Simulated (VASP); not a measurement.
# Be3Pd (I4/mmm) in VASP: a series of runs, part 2 of 2

VASP 6.6.1. The steps go on from the part before.

## Step 4: Single point, r2SCAN

This run uses another cell than the first one, of 10.13 Å³/atom.

POSCAR

```
Be3Pd
1.0
   -1.6713037377      1.6713037377      3.6255761653
    1.6713037377     -1.6713037377      3.6255761653
    1.6713037377      1.6713037377     -3.6255761653
Be Pd
3 1
Direct
    0.7500000000      0.2500000000      0.5000000000
    0.2500000000      0.7500000000      0.5000000000
    0.5000000000      0.5000000000      0.0000000000
    0.0000000000      0.0000000000      0.0000000000
```

INCAR.step1

```
ALGO = Normal ; EDIFF = 1E-4
ENCUT = 520 ; GGA = PE
ISMEAR = -1 ; LASPH = T
LCHARG = F ; LREAL = F
LWAVE = T ; NBANDS = 16
NELM = 100 ; PREC = Accurate
SIGMA = 0.1
```

INCAR.step2

```
ALGO = Normal ; EDIFF = 1E-6
ENCUT = 520 ; ISIF = 2
ISMEAR = -1 ; ISTART = 1
LASPH = T ; LCHARG = T
LELF = T ; LMIXTAU = T
LREAL = F ; LVHAR = T
LWAVE = F ; METAGGA = R2SCAN
NBANDS = 16 ; NELM = 100
PREC = Accurate ; SIGMA = 0.1
```

KPOINTS

```
k-points
0
Gamma
  10 10 10
```

Potentials or basis: VASP PAW PBE potentials, release 64 (Be, Pd).

Started as:

```
$ cat potpaw_PBE.64/Be/POTCAR potpaw_PBE.64/Pd/POTCAR > POTCAR
$ cp INCAR.step1 INCAR
$ mpirun -np 1 vasp_std > vasp.out
$ cp INCAR.step2 INCAR
$ mpirun -np 1 vasp_std > vasp.out
```

OUTCAR:

```text
EDIFF = 1E-6
   ENCUT = 520
   ISIF = 2
   ISMEAR = -1
   ISTART = 1
   LASPH = T
   LREAL = F
   METAGGA = R2SCAN
   NELM = 100
   PREC = Accurate

 ion  position               nearest neighbor table
   1  0.750  0.250  0.500-   2 2.36   2 2.36   2 2.36   2 2.36   4 2.47   4 2.47   4 2.47   4 2.47

   2  0.250  0.750  0.500-   1 2.36   1 2.36   1 2.36   1 2.36   4 2.47   4 2.47   4 2.47   4 2.47

   3  0.500  0.500  0.000-   4 2.36   4 2.36   4 2.36   4 2.36
   4  0.000  0.000  0.000-   3 2.36   3 2.36   3 2.36   3 2.36   2 2.47   1 2.47   2 2.47   1 2.47
                             1 2.47   1 2.47   2 2.47   2 2.47

  LATTYP: Found a body centered tetragonal cell.
 ALAT       =     3.3426074754
 C/A-ratio  =     2.1693101520

  Lattice vectors:

 A1 = (  -1.6713037377,   1.6713037377,   3.6255761653)
 A2 = (   1.6713037377,  -1.6713037377,   3.6255761653)
 A3 = (   1.6713037377,   1.6713037377,  -3.6255761653)

Analysis of symmetry for initial positions (statically):
=====================================================================
 Subroutine PRICEL returns:
 Original cell was already a primitive cell.

 Routine SETGRP: Setting up the symmetry group for a
 body centered tetragonal supercell.

 Subroutine GETGRP returns: Found 16 space group operations
 (whereof 16 operations were pure point group operations)
 out of a pool of 16 trial point group operations.

The static configuration has the point symmetry D_4h.

Analysis of symmetry for dynamics (positions and initial velocities):
=====================================================================
 Subroutine PRICEL returns:
 Original cell was already a primitive cell.

 Routine SETGRP: Setting up the symmetry group for a
 body centered tetragonal supercell.

[... 125 lines left out ...]
   IALGO  =     38    algorithm
   IMIX   =      4    mixing-type and parameters
     AMIX     =   0.40;   BMIX     =  1.00
     AMIX_MAG =   1.60;   BMIX_MAG =  1.00
  volume/ion in A,a.u.               =      10.13        68.34
  Fermi-wavevector in a.u.,A,eV,Ry     =   1.201155  2.269853 19.630109  1.442772
  Thomas-Fermi vector in A             =   2.336971
   LORBIT       =      0    0 simple, 1 ext, 2 COOP (PROOUT), +10 PAW based schemes
   METAGGA = R2SCAN    functional components
   LHFCALC =     F    Hartree Fock is set to
   AEXX    =    0.0000 exact exchange contribution
   IVDW    =     0    specifies the selected vdW correction
   LEPSILON=     F    determine dielectric tensor
   LRPA    =     F    only Hartree local field effects (RPA)
 non-spin polarized calculation
  energy-cutoff  :      520.00
  volume of cell :       40.51
 maximum number of plane-waves:      1122
   NGX = 17   NGY = 17   NGZ = 17

 number of electron      15.9999998 magnetization

 Free energy of the ion-electron system (eV)
  ---------------------------------------------------
  ext. energy  EPLUGINS =         0.00000000
  ---------------------------------------------------
  free energy    TOTEN  =       -37.23858035 eV

  energy without entropy =      -37.21380064  energy(sigma->0) =      -37.22619050

 E-fermi :   7.8237     XC(G=0): -12.2840

 val. band max:        7.8143760508   @ k =  -0.2000   0.2000   0.0000
 cond. band min:       7.8654567792   @ k =  -0.4000  -0.4000   0.4000
 fundamental gap:      0.0510807284
 Fermi energy:         7.8236535287

 k-point     1 :       0.0000    0.0000    0.0000
  band No.  band energies     occupation
      1      -2.7079      2.00000
      2       2.4851      2.00000
      3       2.8177      2.00000
      4       3.2810      2.00000
      5       3.2810      2.00000
      6       4.2404      2.00000
[... 433 lines left out ...]
      3       2.7993      2.00000
      4       3.0772      2.00000
      5       3.4373      2.00000
      6       3.7205      2.00000
[... 8 lines left out ...]
     15      20.1542      0.00000
     16      20.6640      0.00000

 [... further k-points ...]

------------------------ aborting loop because EDIFF is reached ----------------------------------------

  FORCE on cell =-STRESS in cart. coord.  units (eV):
  Direction    XX          YY          ZZ          XY          YZ          ZX
  --------------------------------------------------------------------------------------
  -------------------------------------------------------------------------------------
  Total       -1.0803154     -1.0803154     -1.0329432      0.0000000     -0.0000000      0.0000000
  in kB      -42.7280787    -42.7280787    -40.8544354      0.0000000     -0.0000000      0.0000000
  external PRESSURE =     -42.1035309 kB  Pullay stress =       0.0000000 kB

 VOLUME and BASIS-vectors are now :
 -----------------------------------------------------------------------------
  energy-cutoff  :      520.00
  volume of cell :       40.51
      direct lattice vectors                 reciprocal lattice vectors
    -1.671303738  1.671303738  3.625576165     0.000000000  0.299167643  0.137909115
     1.671303738 -1.671303738  3.625576165     0.299167643  0.000000000  0.137909115
     1.671303738  1.671303738 -3.625576165     0.299167643  0.299167643  0.000000000

 POSITION                                       TOTAL-FORCE (eV/Angst)
 -----------------------------------------------------------------------------------
     -0.00000      1.67130      1.81279         0.000000     -0.000000     -0.000000
      1.67130     -0.00000      1.81279        -0.000000      0.000000     -0.000000
      0.00000      0.00000      3.62558        -0.000000      0.000000      0.000000
      0.00000      0.00000      0.00000        -0.000000      0.000000      0.000000
 -----------------------------------------------------------------------------------
    total drift:                                0.000000     -0.000000     -0.000000

  FREE ENERGIE OF THE ION-ELECTRON SYSTEM (eV)
  ---------------------------------------------------
  free  energy   TOTEN  =       -37.2385803523 eV

  energy  without entropy=      -37.2138006392  energy(sigma->0) =      -37.22619050
```

OUTCAR.step1:

```text
EDIFF = 1E-4
   ENCUT = 520
   GGA = PE
   ISMEAR = -1
   LASPH = T
[... 686 lines left out ...]
     -0.00000      1.67130      1.81279         0.000000      0.000000      0.000000
      1.67130     -0.00000      1.81279         0.000000     -0.000000     -0.000000
      0.00000      0.00000      3.62558        -0.000000      0.000000     -0.000000
      0.00000      0.00000      0.00000        -0.000000      0.000000     -0.000000
 -----------------------------------------------------------------------------------
    total drift:                                0.000000     -0.000000     -0.000000

  FREE ENERGIE OF THE ION-ELECTRON SYSTEM (eV)
  ---------------------------------------------------
  free  energy   TOTEN  =       -17.7572342328 eV

  energy  without entropy=      -17.7304979953  energy(sigma->0) =      -17.74386611
```

It took 2 min on 1 thread of AMD EPYC 9R45 (Zen 5), shared host; peak memory 0.2 GiB.

What came out:

```
Free energy            : -37.2386 eV
Pressure               : -4.2 GPa
Band gap on the k mesh : zero (bands 8 and 9 overlap by 5.14 eV)
```

Stress tensor (GPa, compression positive):
```
-4.27  0.00  0.00
 0.00 -4.27  0.00
 0.00  0.00 -4.09
```

Levels at points of the mesh, in eV from the Fermi level:
```tsv
k point	band 5	band 6	band 7	band 8	band 9	band 10	band 11	band 12
(0.00, 0.00, 0.00)	-4.54	-3.58	-1.86	3.60	3.60	4.20	4.20	5.97
(0.50, 0.00, 0.00)	-4.15	-3.85	-2.41	-0.99	1.49	4.56	5.80	7.55
(0.50, 0.50, 0.00)	-3.95	-3.56	-2.83	-2.66	-1.13	3.75	3.79	6.28
(0.50, 0.50, 0.50)	-3.71	-3.71	-3.54	-0.21	-0.21	6.79	8.30	8.63
```

Caveat: the cell stands under tension; the PAW data sets were made with another functional, which shifts forces and pressure a little.

## Step 5: Overview

| cell | gap on the mesh (eV) | pressure (GPa) |
| --- | --- | --- |
| a = 4.271 Å, angles 134.6, 134.6, 66.2°, 4 atoms | none | 2.0 |
| a = 4.299 Å, angles 134.6, 134.6, 66.2°, 4 atoms | none | -1.3 |
| a = 4.328 Å, angles 134.6, 134.6, 66.2°, 4 atoms | none | -4.2 |

Alike in all rows: task single point; level r2SCAN; potentials or basis VASP PAW PBE potentials, release 64 (Be, Pd); no spin polarisation; k mesh 10 × 10 × 10; cutoff (eV) 520; smearing fermi-dirac 0.1 eV.

Caveats: the PAW data sets were made with another functional, which shifts forces and pressure a little; the cell stands under tension (at least some runs).

Absolute energies hang on the potentials; compare differences alone.

The gap in the log of VASP goes by the Fermi energy; the results here count the filled bands.